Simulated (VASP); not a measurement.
# ZrGeS under strain, part 4 of 4

Aim: follow the pressure of ZrGeS through compression, expansion and shear. All runs use r2SCAN. Left out of this account: at least 1 further run (self-consistent run: a reference on another mesh). The start is a cell from a database of measured crystal structures.

VASP 6.6.1; r2SCAN; plane waves and PAW (Zr_sv, Ge_d, S).

Still holding for the runs below: Spin-orbit coupling is off here; it would split degenerate levels.

So far, pressure (GPa): step 2 (bands, cell as listed) 1.59; step 3 (cell volume +4.0 %) -3.37; step 4 (cell volume +8.0 %) -7.36; step 5 (bands, sheared, principal strains -2.3, -0.8, +3.2 %) 1.82; step 6 (cell volume -4.0 %) 7.62.

## (7) Bands, volume times 0.92

The cell is scaled evenly once more. A prediction first. A least-squares parabola for the 4 pressures of evenly scaled cells so far, P = 1.59 -136.9 t +269 t² GPa with t = ln(V/V₁) and V₁ the volume at scale 1, gives 14.87 GPa at t = -0.0834.

The input, INCAR:

```
SYSTEM = ZrGeS
PREC = Accurate
ENCUT = 410
EDIFF = 1E-06
NELM = 100
ISMEAR = -1
SIGMA = 0.05
LREAL = .FALSE.
ALGO = Normal
METAGGA = R2SCAN
LASPH = .TRUE.
NBANDS = 49
LORBIT = 11
LWAVE = .FALSE.
LCHARG = .FALSE.
KPAR = 4
```

The input, POSCAR:

```
ZrGeS
1.0
    3.5266070839      0.0000000000      0.0000000000
    0.0000000000      3.5266070839      0.0000000000
    0.0000000000      0.0000000000      7.7991897974
Zr Ge S
2 2 2
Direct
    0.0000000000      0.5000000000      0.2760000000
    0.5000000000      0.0000000000      0.7240000000
    0.0000000000      0.0000000000      0.0000000000
    0.5000000000      0.5000000000      0.0000000000
    0.0000000000      0.5000000000      0.6220000000
    0.5000000000      0.0000000000      0.3780000000
```

The input, KPOINTS:

```
Automatic mesh
0
Gamma
8 8 4
0 0 0
```

The input, KPOINTS_OPT:

```
Line mode
16
Line-mode
Reciprocal
  0.00000000   0.00000000   0.00000000 GAMMA
  0.00000000   0.50000000   0.00000000 X

  0.00000000   0.50000000   0.00000000 X
  0.50000000   0.50000000   0.00000000 M

  0.50000000   0.50000000   0.00000000 M
  0.00000000   0.00000000   0.00000000 GAMMA

  0.00000000   0.00000000   0.00000000 GAMMA
  0.00000000   0.00000000   0.50000000 Z

  0.00000000   0.00000000   0.50000000 Z
  0.00000000   0.50000000   0.50000000 R

  0.00000000   0.50000000   0.50000000 R
  0.50000000   0.50000000   0.50000000 A

  0.50000000   0.50000000   0.50000000 A
  0.00000000   0.00000000   0.50000000 Z

  0.00000000   0.50000000   0.00000000 X
  0.00000000   0.50000000   0.50000000 R

  0.50000000   0.50000000   0.00000000 M
  0.50000000   0.50000000   0.50000000 A
```

PAW data sets: Zr_sv, Ge_d and S (PBE family, release 64).

The run is started by

```sh
$ mpirun -np 4 vasp_std
```

The log of the run:

```text
[... set-up lines as in an earlier step ...]
 entering main loop
       N       E                     dE             d eps       ncg     rms          rms(c)
DAV:   1     0.588279749713E+03    0.58828E+03   -0.25899E+04  6155   0.253E+03
DAV:   2     0.186504029230E+00   -0.58809E+03   -0.54487E+03  4634   0.713E+02
DAV:   3    -0.105139483693E+03   -0.10533E+03   -0.10184E+03  5410   0.169E+02
DAV:   4    -0.115022286526E+03   -0.98828E+01   -0.96845E+01  7194   0.486E+01
DAV:   5    -0.115342982077E+03   -0.32070E+00   -0.32005E+00  5988   0.817E+00    0.275E+01
DAV:   6    -0.965174466761E+02    0.18826E+02   -0.78841E+00  7087   0.374E+01    0.105E+01
DAV:   7    -0.966656455599E+02   -0.14820E+00   -0.18725E+00  5611   0.707E+00    0.416E+00
DAV:   8    -0.966945382264E+02   -0.28893E-01   -0.11190E-01  5920   0.296E+00    0.134E+00
DAV:   9    -0.966961132968E+02   -0.15751E-02   -0.14993E-02  6554   0.922E-01    0.195E-01
DAV:  10    -0.966965982495E+02   -0.48495E-03   -0.16373E-03  6377   0.244E-01    0.130E-01
DAV:  11    -0.966967960843E+02   -0.19783E-03   -0.28135E-04  5795   0.100E-01    0.384E-02
DAV:  12    -0.966968142762E+02   -0.18192E-04   -0.26287E-05  5651   0.349E-02    0.182E-02
DAV:  13    -0.966968148912E+02   -0.61499E-06   -0.49672E-06  5488   0.184E-02
   1 F= -.96696815E+02 E0= -.96692629E+02  d E =-.837278E-02
 Start KPOINTS_OPT (optional k-point list driver)
k-point batch [1-45\144]
       N       E                     dE             ncg
DAV:   1     0.600556330903E+04   -0.58208E+05     6203
DAV:   2    -0.205729622138E+05   -0.26579E+05     4739
DAV:   3    -0.250311413188E+05   -0.44582E+04     5109
DAV:   4    -0.254397851626E+05   -0.40864E+03     7063
DAV:   5    -0.254523036583E+05   -0.12518E+02     5972
DAV:   6    -0.254526290154E+05   -0.32536E+00     6346
DAV:   7    -0.254526378132E+05   -0.87978E-02     6284
DAV:   8    -0.254526380036E+05   -0.19036E-03     6436
DAV:   9    -0.254526380073E+05   -0.37725E-05     4220
DAV:  10    -0.254526380079E+05   -0.53226E-06     3460
[...]
k-point batch [136-144\144]
       N       E                     dE             ncg
DAV:   1     0.578661650081E+05   -0.19445E+05     1202
DAV:   2     0.524096056277E+05   -0.54566E+04      970
DAV:   3     0.515402847790E+05   -0.86932E+03     1059
DAV:   4     0.514757811289E+05   -0.64504E+02     1298
DAV:   5     0.514726005654E+05   -0.31806E+01     1266
DAV:   6     0.514725502965E+05   -0.50269E-01     1216
DAV:   7     0.514725490966E+05   -0.11999E-02     1315
DAV:   8     0.514725490728E+05   -0.23727E-04     1223
DAV:   9     0.514725490724E+05   -0.45412E-06      811
```

Elapsed: 3.1 min, on 4 MPI ranks of Intel Xeon Platinum 8488C (Sapphire Rapids), shared host; peak memory 1.3 GiB.

Parts of OUTCAR (step 7):

```text
   ENCUT  =  410.0 eV  30.13 Ry    5.49 a.u.   5.82  5.82 12.88*2*pi/ulx,y,z

   NELECT =      64.0000    total number of electrons

 E-fermi :  10.6668

 k-point     1 :       0.0000    0.0000    0.0000
  band No.  band energies     occupation
    ...
     29       7.9343      2.00000
     30       8.0105      2.00000
     31       8.0105      2.00000
     32       9.3231      2.00000
     33      10.5949      1.61646
     34      11.3399      0.00000
     35      11.6894      0.00000
     36      11.9526      0.00000
     37      11.9526      0.00000
     38      11.9707      0.00000
    ...

  Total        9.0730540      9.0730540      9.3365981      0.0000000      0.0000000      0.0000000
  in kB      149.8650764    149.8650764    154.2181926      0.0000000      0.0000000      0.0000000
  external PRESSURE =     151.3161151 kB  Pullay stress =       0.0000000 kB

 POSITION                                       TOTAL-FORCE (eV/Angst)
 -----------------------------------------------------------------------------------
      0.00000      1.76330      2.15258        -0.000000     -0.000000      0.072132
      1.76330      0.00000      5.64661         0.000000      0.000000     -0.072132
      0.00000      0.00000      0.00000         0.000000      0.000000      0.000000
      1.76330      1.76330      0.00000        -0.000000     -0.000000      0.000000
      0.00000      1.76330      4.85110         0.000000      0.000000     -0.116052
      1.76330      0.00000      2.94809        -0.000000      0.000000      0.116052
 -----------------------------------------------------------------------------------
    total drift:                                0.000000     -0.000000     -0.000000

  FREE ENERGIE OF THE ION-ELECTRON SYSTEM (eV)
  ---------------------------------------------------
  free  energy   TOTEN  =       -96.6968148912 eV

  energy  without entropy=      -96.6884421119  energy(sigma->0) =      -96.69262850

[... 5 parts as in an earlier step ...]

[... 11 further parts left out ...]
```

Numbers from this step:

```yaml
free_energy_toten: -96.6968 eV
energy_at_zero_smearing: -96.6926 eV
fermi_energy: 10.67 eV
pressure: 15.13 GPa
```

Electronic bands along the path, in eV, zero at the Fermi level; # counts the bands kept in this run:

```tsv
point	#9	#10	#11	#12	#13	#14	#15	#16
Γ	-2.73	-2.66	-2.66	-1.34	-0.07	0.67	1.02	1.29
0.47 of the way	-2.77	-1.68	-1.66	-1.32	0.56	0.72	0.90	1.66
X	-2.13	-2.13	-0.76	-0.76	0.76	0.76	2.19	2.19
0.53 of the way	-4.26	-4.26	-2.53	-2.53	1.78	1.78	2.82	2.82
M	-4.30	-4.30	-2.84	-2.84	2.93	2.93	3.23	3.23
0.47 of the way	-4.16	-2.11	-2.05	-1.41	0.82	2.12	2.18	2.37
Γ	-2.73	-2.66	-2.66	-1.34	-0.07	0.67	1.02	1.29
0.47 of the way	-2.89	-2.65	-2.65	-2.02	0.18	0.94	1.03	1.29
Z	-3.36	-3.08	-2.63	-2.63	0.51	1.05	1.27	1.47
0.53 of the way	-3.22	-2.42	-1.70	-0.75	0.23	0.32	1.33	2.08
R	-2.40	-2.40	-0.44	-0.44	0.92	0.92	1.91	1.91
0.53 of the way	-3.78	-3.78	-2.79	-2.79	1.26	1.26	2.78	2.78
A	-4.27	-4.27	-2.88	-2.88	1.82	1.82	3.04	3.04
0.53 of the way	-3.64	-3.17	-2.32	-0.85	0.87	1.79	2.03	2.18
Z	-3.36	-3.08	-2.63	-2.63	0.51	1.05	1.27	1.47
jump to X	-2.13	-2.13	-0.76	-0.76	0.76	0.76	2.19	2.19
0.53 of the way	-2.29	-2.29	-0.60	-0.60	0.82	0.82	2.34	2.34
R	-2.40	-2.40	-0.44	-0.44	0.92	0.92	1.91	1.91
jump to M	-4.30	-4.30	-2.84	-2.84	2.93	2.93	3.23	3.23
0.47 of the way	-4.29	-4.29	-2.85	-2.85	2.54	2.54	2.98	2.98
A	-4.27	-4.27	-2.88	-2.88	1.82	1.82	3.04	3.04
```

Of the projections kept (Zr, Ge, S), the largest for each band there, as a share of the weight inside these atoms' spheres; weight between the spheres isn't counted:

```tsv
point	#9	#10	#11	#12	#13	#14	#15	#16
Γ	Zr 0.84	S 0.87	S 0.87	S 0.57	Ge 0.68	Zr 0.76	Zr 0.99	Zr 0.87
X	Ge 0.48	Ge 0.48	Zr 0.53	Zr 0.53	Zr 0.52	Zr 0.52	Zr 0.73	Zr 0.73
M	S 0.80	S 0.80	Zr 0.51	Zr 0.51	Zr 0.71	Zr 0.71	Zr 0.91	Zr 0.91
Γ	Zr 0.84	S 0.87	S 0.87	S 0.57	Ge 0.68	Zr 0.76	Zr 0.99	Zr 0.87
Z	Ge 0.78	Zr 0.86	S 0.90	S 0.90	Ge 0.57	Zr 1.00	Zr 0.99	Zr 0.91
R	Zr 0.50	Zr 0.50	Zr 0.51	Zr 0.51	Zr 0.48	Zr 0.48	Zr 0.58	Zr 0.58
```

Force by atom:

```tsv
atom	x (eV/Å)	y (eV/Å)	z (eV/Å)	size
Zr1	0.000	0.000	0.072	0.072
Zr2	0.000	0.000	-0.072	0.072
Ge3	0.000	0.000	0.000	0.000
Ge4	0.000	0.000	0.000	0.000
S5	0.000	0.000	-0.116	0.116
S6	0.000	0.000	0.116	0.116
```

 The pressure is 15.13 GPa. The parabola predicted 14.87 GPa, -0.26 GPa off.

## (8) Bands, atoms displaced by up to 0.06 Å

In the first cell the atoms are moved off their sites at random; since the same shifts repeat in every cell, this is a frozen displacement of whole sublattices.

INCAR is that of step 7.

The input, POSCAR:

```
ZrGeS
1.0
    3.6260000000      0.0000000000      0.0000000000
    0.0000000000      3.6260000000      0.0000000000
    0.0000000000      0.0000000000      8.0190000000
Zr Ge S
2 2 2
Direct
   -0.0000350000      0.5012790000      0.2712460000
    0.5000410000     -0.0042940000      0.7214580000
   -0.0023880000     -0.0037320000     -0.0034720000
    0.4969150000      0.5160060000      0.0027200000
    0.0036660000      0.5039030000      0.6276590000
    0.5035090000     -0.0090770000      0.3808050000
```

KPOINTS is that of step 7.

KPOINTS_OPT is that of step 7.

The run is started by

```sh
$ mpirun -np 4 vasp_std
```

The log of the run:

```text
[... set-up lines as in an earlier step ...]
 entering main loop
       N       E                     dE             d eps       ncg     rms          rms(c)
DAV:   1     0.589549120232E+03    0.58955E+03   -0.25774E+04 17820   0.245E+03
DAV:   2    -0.610823272913E+00   -0.59016E+03   -0.54755E+03 13665   0.715E+02
DAV:   3    -0.105912479841E+03   -0.10530E+03   -0.10184E+03 15982   0.167E+02
DAV:   4    -0.115709450145E+03   -0.97970E+01   -0.96022E+01 21190   0.487E+01
DAV:   5    -0.116051668588E+03   -0.34222E+00   -0.34150E+00 17550   0.849E+00    0.230E+01
DAV:   6    -0.968423239471E+02    0.19209E+02   -0.80626E+00 20742   0.348E+01    0.866E+00
DAV:   7    -0.970128473373E+02   -0.17052E+00   -0.17782E+00 16269   0.678E+00    0.391E+00
DAV:   8    -0.970526052702E+02   -0.39758E-01   -0.10737E-01 17502   0.283E+00    0.119E+00
DAV:   9    -0.970520064523E+02    0.59882E-03   -0.18356E-02 19269   0.994E-01    0.208E-01
DAV:  10    -0.970526752238E+02   -0.66877E-03   -0.21518E-03 17418   0.283E-01    0.152E-01
DAV:  11    -0.970529471918E+02   -0.27197E-03   -0.36452E-04 17056   0.122E-01    0.476E-02
DAV:  12    -0.970529744697E+02   -0.27278E-04   -0.43724E-05 16014   0.517E-02    0.170E-02
DAV:  13    -0.970529758654E+02   -0.13957E-05   -0.84982E-06 16704   0.211E-02    0.117E-02
DAV:  14    -0.970529761031E+02   -0.23770E-06   -0.20408E-06 12645   0.977E-03
   1 F= -.97052976E+02 E0= -.97048790E+02  d E =-.837171E-02
 Start KPOINTS_OPT (optional k-point list driver)
k-point batch [1-132\144]
       N       E                     dE             ncg
DAV:   1     0.109980290499E+05   -0.15530E+06    17853
DAV:   2    -0.680821160916E+05   -0.79080E+05    13816
DAV:   3    -0.814717725095E+05   -0.13390E+05    14910
DAV:   4    -0.827507549130E+05   -0.12790E+04    20379
DAV:   5    -0.827963864601E+05   -0.45632E+02    17792
DAV:   6    -0.827975405542E+05   -0.11541E+01    18957
DAV:   7    -0.827975676604E+05   -0.27106E-01    18454
DAV:   8    -0.827975684082E+05   -0.74789E-03    19135
DAV:   9    -0.827975684234E+05   -0.15140E-04    12774
DAV:  10    -0.827975684251E+05   -0.16974E-05    10543
DAV:  11    -0.827975684258E+05   -0.74094E-06     9318
k-point batch [133-144\144]
       N       E                     dE             ncg
DAV:   1     0.159725041007E+06   -0.25908E+05     1651
DAV:   2     0.152582661078E+06   -0.71424E+04     1296
DAV:   3     0.151421577972E+06   -0.11611E+04     1413
DAV:   4     0.151326864094E+06   -0.94714E+02     1752
DAV:   5     0.151322935293E+06   -0.39288E+01     1606
DAV:   6     0.151322854481E+06   -0.80812E-01     1638
DAV:   7     0.151322852322E+06   -0.21593E-02     1695
DAV:   8     0.151322852271E+06   -0.51122E-04     1647
DAV:   9     0.151322852270E+06   -0.83752E-06     1104
```

The job ended after 5.1 min (4 MPI ranks; peak memory 2.7 GiB).

From OUTCAR (step 8):

```text
   NELECT =      64.0000    total number of electrons

 E-fermi :   9.5327

 k-point     1 :       0.0000    0.0000    0.0000
  band No.  band energies     occupation
    ...
     29       6.9083      2.00000
     30       6.9268      2.00000
     31       7.1294      2.00000
     32       8.1768      2.00000
     33       9.3184      1.97289
     34      10.2231      0.00000
     35      10.4953      0.00000
     36      10.6705      0.00000
     37      10.7511      0.00000
     38      10.8146      0.00000
    ...

  Total        1.2459372      1.0507515      1.5063926     -0.0099199     -0.1829776     -0.0133751
  in kB       18.9335005     15.9674210     22.8914317     -0.1507451     -2.7805623     -0.2032512
  external PRESSURE =      19.2641177 kB  Pullay stress =       0.0000000 kB

 POSITION                                       TOTAL-FORCE (eV/Angst)
 -----------------------------------------------------------------------------------
      3.62587      1.81764      2.17512         0.028443     -0.211331      0.530717
      1.81315      3.61043      5.78537         0.049239      0.338932      0.527947
      3.61734      3.61247      7.99116         0.010766      0.423659      0.097584
      1.80181      1.87104      0.02181         0.047863     -0.580280     -0.333944
      0.01329      1.82715      5.03320        -0.076831     -0.271444     -0.535010
      1.82572      3.59309      3.05368        -0.059480      0.300464     -0.287295
 -----------------------------------------------------------------------------------
    total drift:                               -0.022168     -0.023890     -0.000521

  FREE ENERGIE OF THE ION-ELECTRON SYSTEM (eV)
  ---------------------------------------------------
  free  energy   TOTEN  =       -97.0529761031 eV

  energy  without entropy=      -97.0446043973  energy(sigma->0) =      -97.04879025

[... 5 parts as in an earlier step ...]

[... 12 further parts left out ...]
```

This step gave:

| Item | Value |
| --- | --- |
| SCF cycles | 14 |
| irreducible k-points | 132 |
| symmetry operations | 1 |
| free energy (TOTEN) | -97.0530 eV |
| energy at zero smearing | -97.0488 eV |
| Fermi energy | 9.533 eV |
| pressure | 1.926 GPa |

The electronic bands at the labelled points (eV, zero at the Fermi level; # counts the bands kept in this run):

```tsv
point	#9	#10	#11	#12	#13	#14	#15	#16
Γ	-2.62	-2.61	-2.40	-1.36	-0.21	0.69	0.96	1.14
0.53 of the way	-2.39	-1.62	-1.48	-1.04	0.58	0.61	1.01	1.75
X	-2.07	-1.88	-0.89	-0.50	0.55	0.82	1.95	2.09
0.47 of the way	-3.75	-3.37	-2.31	-2.15	1.54	1.69	2.37	2.40
M	-4.17	-4.17	-2.60	-2.59	2.66	2.67	2.87	2.91
0.47 of the way	-3.88	-2.00	-1.87	-1.27	0.81	1.90	1.97	2.17
Γ	-2.62	-2.61	-2.40	-1.36	-0.21	0.69	0.96	1.14
0.53 of the way	-2.71	-2.61	-2.47	-2.14	0.04	0.97	0.98	1.23
Z	-3.05	-2.81	-2.61	-2.50	0.26	0.97	1.25	1.33
0.53 of the way	-2.90	-2.26	-1.54	-0.72	0.28	0.37	1.24	1.91
R	-2.35	-1.91	-0.65	-0.23	0.62	0.99	1.77	2.10
0.53 of the way	-3.66	-3.36	-2.61	-2.50	1.14	1.33	2.40	2.47
A	-4.03	-3.90	-2.67	-2.66	1.59	1.78	2.70	2.71
0.47 of the way	-3.68	-2.82	-2.19	-1.34	1.25	1.64	1.80	1.94
Z	-3.05	-2.81	-2.61	-2.50	0.26	0.97	1.25	1.33
jump to X	-2.07	-1.88	-0.89	-0.50	0.55	0.82	1.95	2.09
0.53 of the way	-2.24	-1.89	-0.76	-0.36	0.56	0.90	2.15	2.35
R	-2.35	-1.91	-0.65	-0.23	0.62	0.99	1.77	2.10
jump to M	-4.17	-4.17	-2.60	-2.59	2.66	2.67	2.87	2.91
0.47 of the way	-4.16	-4.15	-2.63	-2.62	2.23	2.40	2.68	2.69
A	-4.03	-3.90	-2.67	-2.66	1.59	1.78	2.70	2.71
```

Of the projections kept (Zr, Ge, S), the largest for each band there, as a share of the weight inside these atoms' spheres; weight between the spheres isn't counted:

```tsv
point	#9	#10	#11	#12	#13	#14	#15	#16
Γ	S 0.82	S 0.85	Zr 0.80	S 0.58	Ge 0.56	Zr 0.79	Zr 0.99	Zr 0.88
X	Ge 0.47	Ge 0.48	Ge 0.50	Zr 0.59	Zr 0.52	Zr 0.56	Zr 0.79	Zr 0.73
M	S 0.82	S 0.82	Zr 0.53	Zr 0.53	Zr 0.74	Zr 0.75	Zr 0.93	Zr 0.99
Γ	S 0.82	S 0.85	Zr 0.80	S 0.58	Ge 0.56	Zr 0.79	Zr 0.99	Zr 0.88
Z	Ge 0.77	Zr 0.56	S 0.90	S 0.61	Zr 0.51	Zr 1.00	Zr 0.98	Zr 0.91
R	Zr 0.50	Zr 0.50	Ge 0.51	Zr 0.59	Zr 0.50	Zr 0.52	Zr 0.62	Zr 0.57
```

Force by atom:

```tsv
atom	x (eV/Å)	y (eV/Å)	z (eV/Å)	size
Zr1	0.028	-0.211	0.531	0.572
Zr2	0.049	0.339	0.528	0.629
Ge3	0.011	0.424	0.098	0.435
Ge4	0.048	-0.580	-0.334	0.671
S5	-0.077	-0.271	-0.535	0.605
S6	-0.059	0.300	-0.287	0.420
```

 The pressure is 1.93 GPa, and the symmetry operations fall from 16 to 1.

## (9) The runs together

| cell | mesh | pressure (GPa) | gap (eV) |
| --- | --- | --- | --- |
| cell as listed | 8×8×4 | 1.59 | none |
| volume times 1.04 | 8×8×4 | -3.37 | none |
| volume times 1.08 | 8×8×4 | -7.36 | none |
| sheared, principal strains -2.3, -0.8, +3.2 % | 8×8×4 | 1.82 | none |
| volume times 0.96 | 8×8×4 | 7.62 | none |
| volume times 0.92 | 8×8×4 | 15.13 | none |
| atoms displaced by up to 0.06 Å | 8×8×4 | 1.93 | none |

## (10) Results

| Property | Result |
| --- | --- |
| pressure, cell as listed | 1.59 GPa |
| pressure, volume times 1.04 | -3.37 GPa |
| pressure, volume times 1.08 | -7.36 GPa |
| pressure, sheared, principal strains -2.3, -0.8, +3.2 % | 1.82 GPa |
| pressure, volume times 0.96 | 7.62 GPa |
| pressure, volume times 0.92 | 15.1 GPa |
| pressure, atoms displaced by up to 0.06 Å | 1.93 GPa |
| bulk modulus at the listed volume, shape and positions held | 138 GPa |

What this shows: The slope of pressure against ln V at the listed volume gives a bulk modulus of 138 GPa at fixed shape and positions, above that of a cell free to relax. The atoms were not relaxed in the changed cells. Spin-orbit coupling is left out; it would split some degenerate bands.

[Lines on the potential files, build, host, timing and source positions are cut from VASP's logs without a mark.]

[Logs are printed without paths, hosts, clocks, repeated set-up lines and the standing remarks that a program may print on its own settings, such as how far it seeks lower states.]

[Hosts, paths, dates, database ids (printed as entryN), source tags and the programs' standing remarks are cut or masked in the printed files.]

[A measured line is paired with the nearest computed mode of its activity, which favours agreement.]

[In band tables of VASP the shares of atoms and orbitals are scaled to a sum of 1 inside the atoms' spheres.]
